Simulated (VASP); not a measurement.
# MgAl2C2 (P-3m1) in VASP: notebook

MgAl2C2 is run at these levels: PBEsol; tasks: single point, relaxation of cell and atoms.

Program: VASP 6.6.1. These are calculated values, not measurements. Logs are shortened: lines on timing, memory, paths and dates and some standing lists are left out, and cuts for length are marked.

### Step 1. The cell of the first run

Symmetry: P-3m1, No. 164, trigonal system. Conventional cell: a = 3.375 Å, b = 3.375 Å, c = 5.774 Å, α = 90.00°, β = 90.00°, γ = 120.00°. Mg (site symmetry -3m) has 6 C at 2.49 Å and 6 Al at 2.81 Å and 6 Mg at 3.38 Å within 3.4 Å. Al (site symmetry 3m) has 4 C at 2.00 to 2.20 Å and 3 Al at 2.61 Å and 3 Mg at 2.81 Å within 2.9 Å. C (site symmetry 3m) has 4 Al at 2.00 to 2.20 Å and 3 Mg at 2.49 Å within 2.7 Å.

### Step 2. Single point, PBEsol

Input file INCAR:

```
SYSTEM = MgAl2C2
PREC     = Accurate       ! precision mode
ENCUT    = 520            ! plane-wave cutoff, eV
EDIFF    = 1E-7           ! SCF threshold, eV
ISMEAR   = 0              ! smearing method
SIGMA    = 0.02           ! smearing width, eV
LREAL    = .False.        ! projectors in reciprocal space
LASPH    = .True.         ! aspherical terms in the spheres
NELM     = 100            ! most SCF steps
ALGO     = Normal         ! electronic algorithm
ISIF     = 2              ! what is computed and relaxed
LWAVE    = .False.        ! write WAVECAR
LCHARG   = .False.        ! write CHGCAR
GGA      = PS             ! functional
NBANDS   = 16             ! bands
```

Input file KPOINTS:

```
Automatic mesh
0
Gamma
  9 9 6
  0 0 0
```

Input file POSCAR:

```
MgAl2C2
1.0
    3.3753543508      0.0000000000      0.0000000000
   -1.6876771754      2.9231426146      0.0000000000
    0.0000000000      0.0000000000      5.7740100450
Mg Al C
1 2 2
Direct
    0.0000000000      0.0000000000      0.0000000000
    0.3333333333      0.6666666667      0.3499731032
    0.6666666667      0.3333333333      0.6500268968
    0.3333333333      0.6666666667      0.7306835492
    0.6666666667      0.3333333333      0.2693164508
```

Potentials or basis: VASP PAW PBE potentials, release 64 (Mg, Al, C).

Started as:

```console
cat potpaw_PBE.64/Mg/POTCAR potpaw_PBE.64/Al/POTCAR potpaw_PBE.64/C/POTCAR > POTCAR
mpirun -np 1 vasp_std > vasp.out
```

OUTCAR:

```text
SYSTEM = MgAl2C2
   PREC = Accurate
   ENCUT = 520
   EDIFF = 1E-7
   ISMEAR = 0
   LREAL = .False.
   LASPH = .True.
   NELM = 100
   ISIF = 2
   GGA = PS

 ion  position               nearest neighbor table
   1  0.000  0.000  0.000-   4 2.49   5 2.49   5 2.49   4 2.49   5 2.49   4 2.49   2 2.81   3 2.81
                             2 2.81   3 2.81   3 2.81   2 2.81
   2  0.333  0.667  0.350-   5 2.00   5 2.00   5 2.00   4 2.20   3 2.61   3 2.61   3 2.61   1 2.81
                             1 2.81   1 2.81
   3  0.667  0.333  0.650-   4 2.00   4 2.00   4 2.00   5 2.20   2 2.61   2 2.61   2 2.61   1 2.81
                             1 2.81   1 2.81
   4  0.333  0.667  0.731-   3 2.00   3 2.00   3 2.00   2 2.20   1 2.49   1 2.49   1 2.49
   5  0.667  0.333  0.269-   2 2.00   2 2.00   2 2.00   3 2.20   1 2.49   1 2.49   1 2.49

  LATTYP: Found a hexagonal cell.
 ALAT       =     3.3753543508
 C/A-ratio  =     1.7106381864

  Lattice vectors:

 A1 = (   3.3753543508,   0.0000000000,   0.0000000000)
 A2 = (  -1.6876771754,   2.9231426146,   0.0000000000)
 A3 = (   0.0000000000,   0.0000000000,   5.7740100450)

Analysis of symmetry for initial positions (statically):
=====================================================================
 Subroutine PRICEL returns:
 Original cell was already a primitive cell.

 Routine SETGRP: Setting up the symmetry group for a
 hexagonal supercell.

 Subroutine GETGRP returns: Found 12 space group operations
 (whereof 12 operations were pure point group operations)
 out of a pool of 24 trial point group operations.

The static configuration has the point symmetry D_3d.

Analysis of symmetry for dynamics (positions and initial velocities):
=====================================================================
 Subroutine PRICEL returns:
 Original cell was already a primitive cell.

 Routine SETGRP: Setting up the symmetry group for a
 hexagonal supercell.

 Subroutine GETGRP returns: Found 12 space group operations
 (whereof 12 operations were pure point group operations)
 out of a pool of 24 trial point group operations.

The dynamic configuration has the point symmetry D_3d.

 Subroutine INISYM returns: Found 12 space group operations
 (whereof 12 operations are pure point group operations),
 and found     1 'primitive' translations

----------------------------------------------------------------------------------------

                                     Primitive cell

  volume of cell :      56.9701

  direct lattice vectors                    reciprocal lattice vectors
     3.375354351  0.000000000  0.000000000     0.296265191  0.171048788  0.000000000
    -1.687677175  2.923142615  0.000000000     0.000000000  0.342097575  0.000000000
     0.000000000  0.000000000  5.774010045     0.000000000  0.000000000  0.173189862

  length of vectors
     3.375354351  3.375354351  5.774010045     0.342097575  0.342097575  0.173189862

  position of ions in fractional coordinates (direct lattice)
     0.000000000  0.000000000  0.000000000
     0.333333333  0.666666667  0.349973103
     0.666666667  0.333333333  0.650026897
     0.333333333  0.666666667  0.730683549
     0.666666667  0.333333333  0.269316451

  ion indices of the primitive-cell ions
   primitive index   ion index
                 1           1
                 2           2
                 3           3
                 4           4
                 5           5

----------------------------------------------------------------------------------------

 KPOINTS: Automatic mesh

Automatic generation of k-mesh.
 Grid dimensions read from file:
 generate k-points for:    9    9    6

 Generating k-lattice:

  Cartesian coordinates                     Fractional coordinates (reciprocal lattice)
     0.032918355  0.019005421  0.000000000     0.111111111 -0.000000000  0.000000000
     0.000000000  0.038010842  0.000000000     0.000000000  0.111111111  0.000000000
     0.000000000  0.000000000  0.028864977     0.000000000  0.000000000  0.166666667

  Length of vectors
     0.038010842  0.038010842  0.028864977

  Shift w.r.t. Gamma in fractional coordinates (k-lattice)
     0.000000000  0.000000000  0.000000000

 Subroutine IBZKPT returns following result:
 ===========================================

 Found     62 irreducible k-points:

 Following reciprocal coordinates:
            Coordinates               Weight
  0.000000  0.000000  0.000000      1.000000
  0.111111  0.000000  0.000000      6.000000
  0.222222 -0.000000  0.000000      6.000000
  0.333333 -0.000000  0.000000      6.000000
  0.444444 -0.000000  0.000000      6.000000
  0.111111  0.111111  0.000000      6.000000
[... 16 lines left out ...]
  0.222222  0.111111  0.166667     12.000000
 -0.111111  0.333333  0.166667     12.000000
 [... further k-points ...]
   k-points           NKPTS =     62   k-points in BZ     NKDIM =     62   number of bands    NBANDS=     16
   number of dos      NEDOS =    301   number of ions     NIONS =      5
   total plane-waves  NPLWV =  37632
   dimension x,y,z NGX =    28 NGY =   28 NGZ =   48
   dimension x,y,z NGXF=    56 NGYF=   56 NGZF=   96
   ions per type =               1   2   2
   NGX,Y,Z   is equivalent  to a cutoff of  13.79, 13.79, 13.82 a.u.
   NGXF,Y,Z  is equivalent  to a cutoff of  27.58, 27.58, 27.64 a.u.
 SYSTEM =  MgAl2C2
   PREC   = accura    normal or accurate (medium, high low for compatibility)
   ISTART =      0    job   : 0-new  1-cont  2-samecut
   ICHARG =      2    charge: 1-file 2-atom 10-const
   ISPIN  =      1    spin polarized calculation?
   LNONCOLLINEAR =      F non collinear calculations
   LSORBIT =      F    spin-orbit coupling
   LASPH  =      T    aspherical Exc in radial PAW
   ENCUT  =  520.0 eV  38.22 Ry    6.18 a.u.   6.28  6.28 10.74*2*pi/ulx,y,z
   NELM   =    100;   NELMIN=  2; NELMDL= -5     # of ELM steps
   EDIFF  = 0.1E-06   stopping-criterion for ELM
   LREAL  =      F    real-space projection
   EDIFFG = 0.1E-05   stopping-criterion for IOM
   NSW    =      0    number of steps for IOM
   IBRION =     -1    ionic relax: 0-MD 1-quasi-New 2-CG
   NFREE  =      0    steps in history (QN), initial steepest desc. (CG)
   ISIF   =      2    stress and relaxation
   ISYM   =      2    0-nonsym 1-usesym 2-fastsym
[... 12 lines left out ...]
     AMIX_MAG =   1.60;   BMIX_MAG =  1.00
  volume/ion in A,a.u.               =      11.39        76.89
  Fermi-wavevector in a.u.,A,eV,Ry     =   1.072093  2.025962 15.638315  1.149384
  Thomas-Fermi vector in A             =   2.207853
   LORBIT       =      0    0 simple, 1 ext, 2 COOP (PROOUT), +10 PAW based schemes
   GGA     = PS    functional components
   LHFCALC =     F    Hartree Fock is set to
   AEXX    =    0.0000 exact exchange contribution
   IVDW    =     0    specifies the selected vdW correction
   LEPSILON=     F    determine dielectric tensor
   LRPA    =     F    only Hartree local field effects (RPA)
 non-spin polarized calculation
 Gauss-broadening in eV      SIGMA  =   0.02
  energy-cutoff  :      520.00
  volume of cell :       56.97
 maximum number of plane-waves:      1557
 NGX is ok and might be reduce to    28
   NGX = 13   NGY = 13   NGZ = 21

 number of electron      16.0000000 magnetization

 Free energy of the ion-electron system (eV)
  ---------------------------------------------------
  ext. energy  EPLUGINS =         0.00000000
  ---------------------------------------------------
  free energy    TOTEN  =       -29.61152587 eV

  energy without entropy =      -29.61152587  energy(sigma->0) =      -29.61152587

 E-fermi :   6.8083     XC(G=0): -10.8815

 val. band max:        6.7066349394   @ k =   0.1111   0.0000   0.0000
 cond. band min:       8.3971562109   @ k =   0.0000   0.4444   0.3333
 fundamental gap:      1.6905212715
 Fermi energy:         6.8083482652

 k-point     1 :       0.0000    0.0000    0.0000
  band No.  band energies     occupation
      1      -6.5865      2.00000
      2      -4.0044      2.00000
      3       0.1977      2.00000
      4       5.6205      2.00000
      5       5.6205      2.00000
      6       6.4955      2.00000
[... 8 lines left out ...]
     15      14.6551      0.00000
     16      15.7247      0.00000

 k-point     2 :       0.1111    0.0000    0.0000
  band No.  band energies     occupation
      1      -6.4140      2.00000
      2      -3.8758      2.00000
      3       0.3805      2.00000
      4       4.6112      2.00000
      5       5.3609      2.00000
      6       5.7675      2.00000
[... 8 lines left out ...]
     15      14.6655      0.00000
     16      14.9409      0.00000

 k-point     3 :       0.2222   -0.0000    0.0000
  band No.  band energies     occupation
      1      -5.9099      2.00000
      2      -3.5265      2.00000
      3       0.9176      2.00000
      4       2.8981      2.00000
      5       4.3314      2.00000
      6       4.8521      2.00000
[... 8 lines left out ...]
     15      15.1638      0.00000
     16      15.4225      0.00000

 k-point     4 :       0.3333   -0.0000    0.0000
  band No.  band energies     occupation
      1      -5.1280      2.00000
      2      -3.1199      2.00000
      3       1.3189      2.00000
      4       1.7738      2.00000
      5       2.8744      2.00000
      6       4.4042      2.00000
[... 8 lines left out ...]
     15      15.6814      0.00000
     16      16.9678      0.00000

 k-point     5 :       0.4444   -0.0000    0.0000
  band No.  band energies     occupation
      1      -4.2634      2.00000
      2      -3.0661      2.00000
      3       0.5039      2.00000
      4       1.7805      2.00000
      5       2.7587      2.00000
      6       4.1556      2.00000
[... 8 lines left out ...]
     15      15.5368      0.00000
     16      16.8431      0.00000

 k-point     6 :       0.1111    0.1111    0.0000
  band No.  band energies     occupation
      1      -6.0754      2.00000
      2      -3.6356      2.00000
      3       0.7408      2.00000
      4       3.5467      2.00000
      5       4.3205      2.00000
      6       5.3052      2.00000
[... 8 lines left out ...]
     15      15.0282      0.00000
     16      15.1935      0.00000
[... 267 lines left out ...]
 k-point    21 :       0.0000    0.4444    0.1667
  band No.  band energies     occupation
      1      -4.2137      2.00000
      2      -3.1128      2.00000
      3       0.4061      2.00000
      4       1.5242      2.00000
      5       3.1117      2.00000
      6       4.2018      2.00000
[... 8 lines left out ...]
     15      15.7063      0.00000
     16      17.6414      0.00000

 k-point    22 :       0.1111    0.1111    0.1667
  band No.  band energies     occupation
      1      -6.0090      2.00000
      2      -3.8311      2.00000
      3       1.0918      2.00000
      4       3.5830      2.00000
      5       4.3066      2.00000
      6       5.2075      2.00000
[... 8 lines left out ...]
     15      14.9722      0.00000
     16      15.3358      0.00000

 k-point    23 :       0.2222    0.1111    0.1667
  band No.  band energies     occupation
      1      -5.3676      2.00000
      2      -3.3948      2.00000
      3       1.4688      2.00000
      4       2.4006      2.00000
      5       3.1832      2.00000
      6       4.3068      2.00000
[... 8 lines left out ...]
     15      15.1647      0.00000
     16      16.1824      0.00000

 k-point    24 :      -0.1111    0.3333    0.1667
  band No.  band energies     occupation
      1      -5.3658      2.00000
      2      -3.4011      2.00000
      3       1.5282      2.00000
      4       2.3896      2.00000
      5       3.0767      2.00000
      6       4.3633      2.00000
[... 8 lines left out ...]
     15      15.3191      0.00000
     16      15.9043      0.00000

 [... further k-points ...]

------------------------ aborting loop because EDIFF is reached ----------------------------------------

  FORCE on cell =-STRESS in cart. coord.  units (eV):
  Direction    XX          YY          ZZ          XY          YZ          ZX
  --------------------------------------------------------------------------------------
  -------------------------------------------------------------------------------------
  Total        0.0159369      0.0159369     -0.0356817      0.0000000      0.0000000      0.0000000
  in kB        0.4481950      0.4481950     -1.0034797      0.0000000      0.0000000      0.0000000
  external PRESSURE =      -0.0356966 kB  Pullay stress =       0.0000000 kB

 VOLUME and BASIS-vectors are now :
 -----------------------------------------------------------------------------
  energy-cutoff  :      520.00
  volume of cell :       56.97
      direct lattice vectors                 reciprocal lattice vectors
     3.375354351  0.000000000  0.000000000     0.296265191  0.171048788  0.000000000
    -1.687677175  2.923142615  0.000000000     0.000000000  0.342097575  0.000000000
     0.000000000  0.000000000  5.774010045     0.000000000  0.000000000  0.173189862

 POSITION                                       TOTAL-FORCE (eV/Angst)
 -----------------------------------------------------------------------------------
      0.00000      0.00000      0.00000        -0.000000      0.000000      0.000000
     -0.00000      1.94876      2.02075        -0.000000      0.000000     -0.000591
      1.68768      0.97438      3.75326         0.000000     -0.000000      0.000591
     -0.00000      1.94876      4.21897        -0.000000      0.000000      0.009925
      1.68768      0.97438      1.55504         0.000000      0.000000     -0.009925
 -----------------------------------------------------------------------------------
    total drift:                                0.000000     -0.000000      0.000000

  FREE ENERGIE OF THE ION-ELECTRON SYSTEM (eV)
  ---------------------------------------------------
  free  energy   TOTEN  =       -29.6115258659 eV

  energy  without entropy=      -29.6115258659  energy(sigma->0) =      -29.61152587
```

Run time: 50 s. Hardware: 1 thread of Intel Xeon Platinum 8259CL at 2.50GHz (Skylake/Cascade Lake), shared host; peak memory 0.21 GiB.

What came out:

- Free energy: -29.6115 eV
- Pressure: 0.0 GPa
- Largest force: 0.010 eV/Å
- Band gap on the k mesh: 1.69 eV (least direct gap 2.92 eV)

Forces in eV/Å, atoms in the order of the input:
```
Mg   0.000  0.000  0.000
Al   0.000  0.000 -0.001
Al   0.000  0.000  0.001
C    0.000  0.000  0.010
C    0.000  0.000 -0.010
```

Levels at points of the mesh, in eV from the valence-band top:
```csv
k point,band 6,band 7,band 8,band 9,band 10,band 11
"(0.00, 0.00, 0.00)",-0.21,-0.19,-0.19,3.36,4.53,6.63
"(0.00, 0.00, 0.50)",-0.91,-0.41,-0.41,4.40,5.35,6.55
```

Caveat: the PAW data sets were made with another functional, which shifts forces and pressure a little; an odd mesh through Γ misses points on the zone boundary, where band edges can lie.

### Step 3. Relaxation of cell and atoms, PBEsol

Input file INCAR:

```
SYSTEM = MgAl2C2
ALGO = Normal
EDIFF = 1E-6
EDIFFG = -0.002
ENCUT = 600
GGA = PS
IBRION = 2
ISIF = 3
ISMEAR = 0
LASPH = .True.
LCHARG = .False.
LREAL = .False.
LWAVE = .False.
NELM = 100
NSW = 100
PREC = Accurate
SIGMA = 0.02
```

Input file KPOINTS:

```
k-points
0
Gamma
  9 9 6
  0 0 0
```

Input file POSCAR:

```
MgAl2C2
1.0
    3.3763427515      0.0000000000      0.0000000000
   -1.6881713757      2.9239985947      0.0000000000
    0.0000000000      0.0000000000      5.7690546143
Mg Al C
1 2 2
Direct
    0.0000000000      0.0000000000      0.0000000000
    0.3333333333      0.6666666667      0.3501623255
    0.6666666667      0.3333333333      0.6498376745
    0.3333333333      0.6666666667      0.7308552669
    0.6666666667      0.3333333333      0.2691447331
```

Potentials or basis: VASP PAW PBE potentials, release 64 (Mg, Al, C).

Started as:

```console
cat potpaw_PBE.64/Mg/POTCAR potpaw_PBE.64/Al/POTCAR potpaw_PBE.64/C/POTCAR > POTCAR
mpirun -np 1 vasp_std > vasp.out
```

Run time: 1.9 min. Hardware: 1 thread of Intel Xeon Platinum 8259CL at 2.50GHz (Skylake/Cascade Lake), shared host; peak memory 0.23 GiB.

Results (log left out):

```yaml
Free_energy: -29.6132 eV
Relaxed_volume: 11.38 Å³/atom
Relaxed_cell: a = 3.375 Å, b = 3.375 Å, c = 5.769 Å, α = 90.00°, β = 90.00°, γ = 120.00°
Space_group_after_relaxing_to_0.1_Å: P-3m1 (No. 164)
Energy_gained_by_relaxing: 0.0 meV/atom
Ionic_steps: 10
Pressure_after_relaxing: 0.0 GPa
Band_gap_on_the_k_mesh: 1.69 eV (least direct gap 2.92 eV)
```

Final structure:
```cif
data_structure
_symmetry_space_group_name_H-M 'P 1'
_symmetry_Int_Tables_number 1
_cell_length_a 3.3752
_cell_length_b 3.3752
_cell_length_c 5.7693
_cell_angle_alpha 90.000
_cell_angle_beta 90.000
_cell_angle_gamma 120.000
_cell_volume 56.92
loop_
_atom_site_label
_atom_site_type_symbol
_atom_site_fract_x
_atom_site_fract_y
_atom_site_fract_z
_atom_site_occupancy
Mg1 Mg 0.00000 0.00000 0.00000 1
Al1 Al 0.33333 0.66667 0.34991 1
Al2 Al 0.66667 0.33333 0.65009 1
C1 C 0.33333 0.66667 0.73087 1
C2 C 0.66667 0.33333 0.26913 1
```

Levels at points of the mesh, in eV from the valence-band top:
| k point | band 4 | band 5 | band 6 | band 7 | band 8 | band 9 | band 10 | band 11 | band 12 |
| --- | --- | --- | --- | --- | --- | --- | --- | --- | --- |
| (0.00, 0.00, 0.00) | -1.09 | -1.09 | -0.21 | -0.20 | -0.20 | 3.37 | 4.52 | 6.62 | 6.62 |
| (0.00, 0.00, 0.50) | -3.33 | -0.91 | -0.91 | -0.41 | -0.41 | 4.40 | 5.34 | 6.54 | 6.54 |

Caveat: the PAW data sets were made with another functional, which shifts forces and pressure a little; an odd mesh through Γ misses points on the zone boundary, where band edges can lie.

### Step 4. Single point, PBEsol

Input file INCAR:

```
SYSTEM = MgAl2C2
PREC = Accurate
ENCUT = 520
EDIFF = 1E-6
ISMEAR = 0
SIGMA = 0.02
LREAL = .FALSE.
LASPH = .TRUE.
NELM = 100
ALGO = Normal
ISIF = 2
LWAVE = .FALSE.
LCHARG = .FALSE.
GGA = PS
NBANDS = 16
```

Input file KPOINTS:

```
Automatic mesh
0
G
  9 9 6
  0 0 0
```

Input file POSCAR:

```
MgAl2C2
1.0
    3.3753543508      0.0000000000      0.0000000000
   -1.6876771754      2.9231426146      0.0000000000
    0.0000000000      0.0000000000      5.7740100450
Mg Al C
1 2 2
Direct
    0.0000000000      0.0000000000      0.0000000000
    0.3333333333      0.6666666667      0.3499731032
    0.6666666667      0.3333333333      0.6500268968
    0.3333333333      0.6666666667      0.7306835492
    0.6666666667      0.3333333333      0.2693164508
```

Started as:

```console
cat potpaw_PBE.64/Mg/POTCAR potpaw_PBE.64/Al/POTCAR potpaw_PBE.64/C/POTCAR > POTCAR
mpirun -np 1 vasp_std > vasp.out
```

Wall time 48 s (1 thread of Intel Xeon Platinum 8259CL at 2.50GHz (Skylake/Cascade Lake), shared host); peak memory 0.22 GiB.

The run converged. Its results:

```
Free energy            : -29.6115 eV
Pressure               : 0.0 GPa
Largest force          : 0.010 eV/Å
Band gap on the k mesh : 1.69 eV (least direct gap 2.92 eV)
```

Forces on the atoms (eV/Å):
```
Mg   0.000  0.000  0.000
Al   0.000  0.000 -0.001
Al   0.000  0.000  0.001
C    0.000  0.000  0.010
C    0.000  0.000 -0.010
```

Stress tensor (GPa, compression positive):
```
 0.05  0.00  0.00
 0.00  0.05  0.00
 0.00  0.00 -0.10
```

Levels at points of the mesh, in eV from the valence-band top:
```tsv
k point	band 4	band 5	band 6	band 7	band 8	band 9	band 10	band 11	band 12	band 13
(0.00, 0.00, 0.00)	-1.09	-1.09	-0.21	-0.19	-0.19	3.36	4.53	6.63	6.63	6.82
(0.00, 0.00, 0.50)	-3.32	-0.91	-0.91	-0.41	-0.41	4.40	5.35	6.55	6.55	6.68
```

Caveat: the PAW data sets were made with another functional, which shifts forces and pressure a little; an odd mesh through Γ misses points on the zone boundary, where band edges can lie.
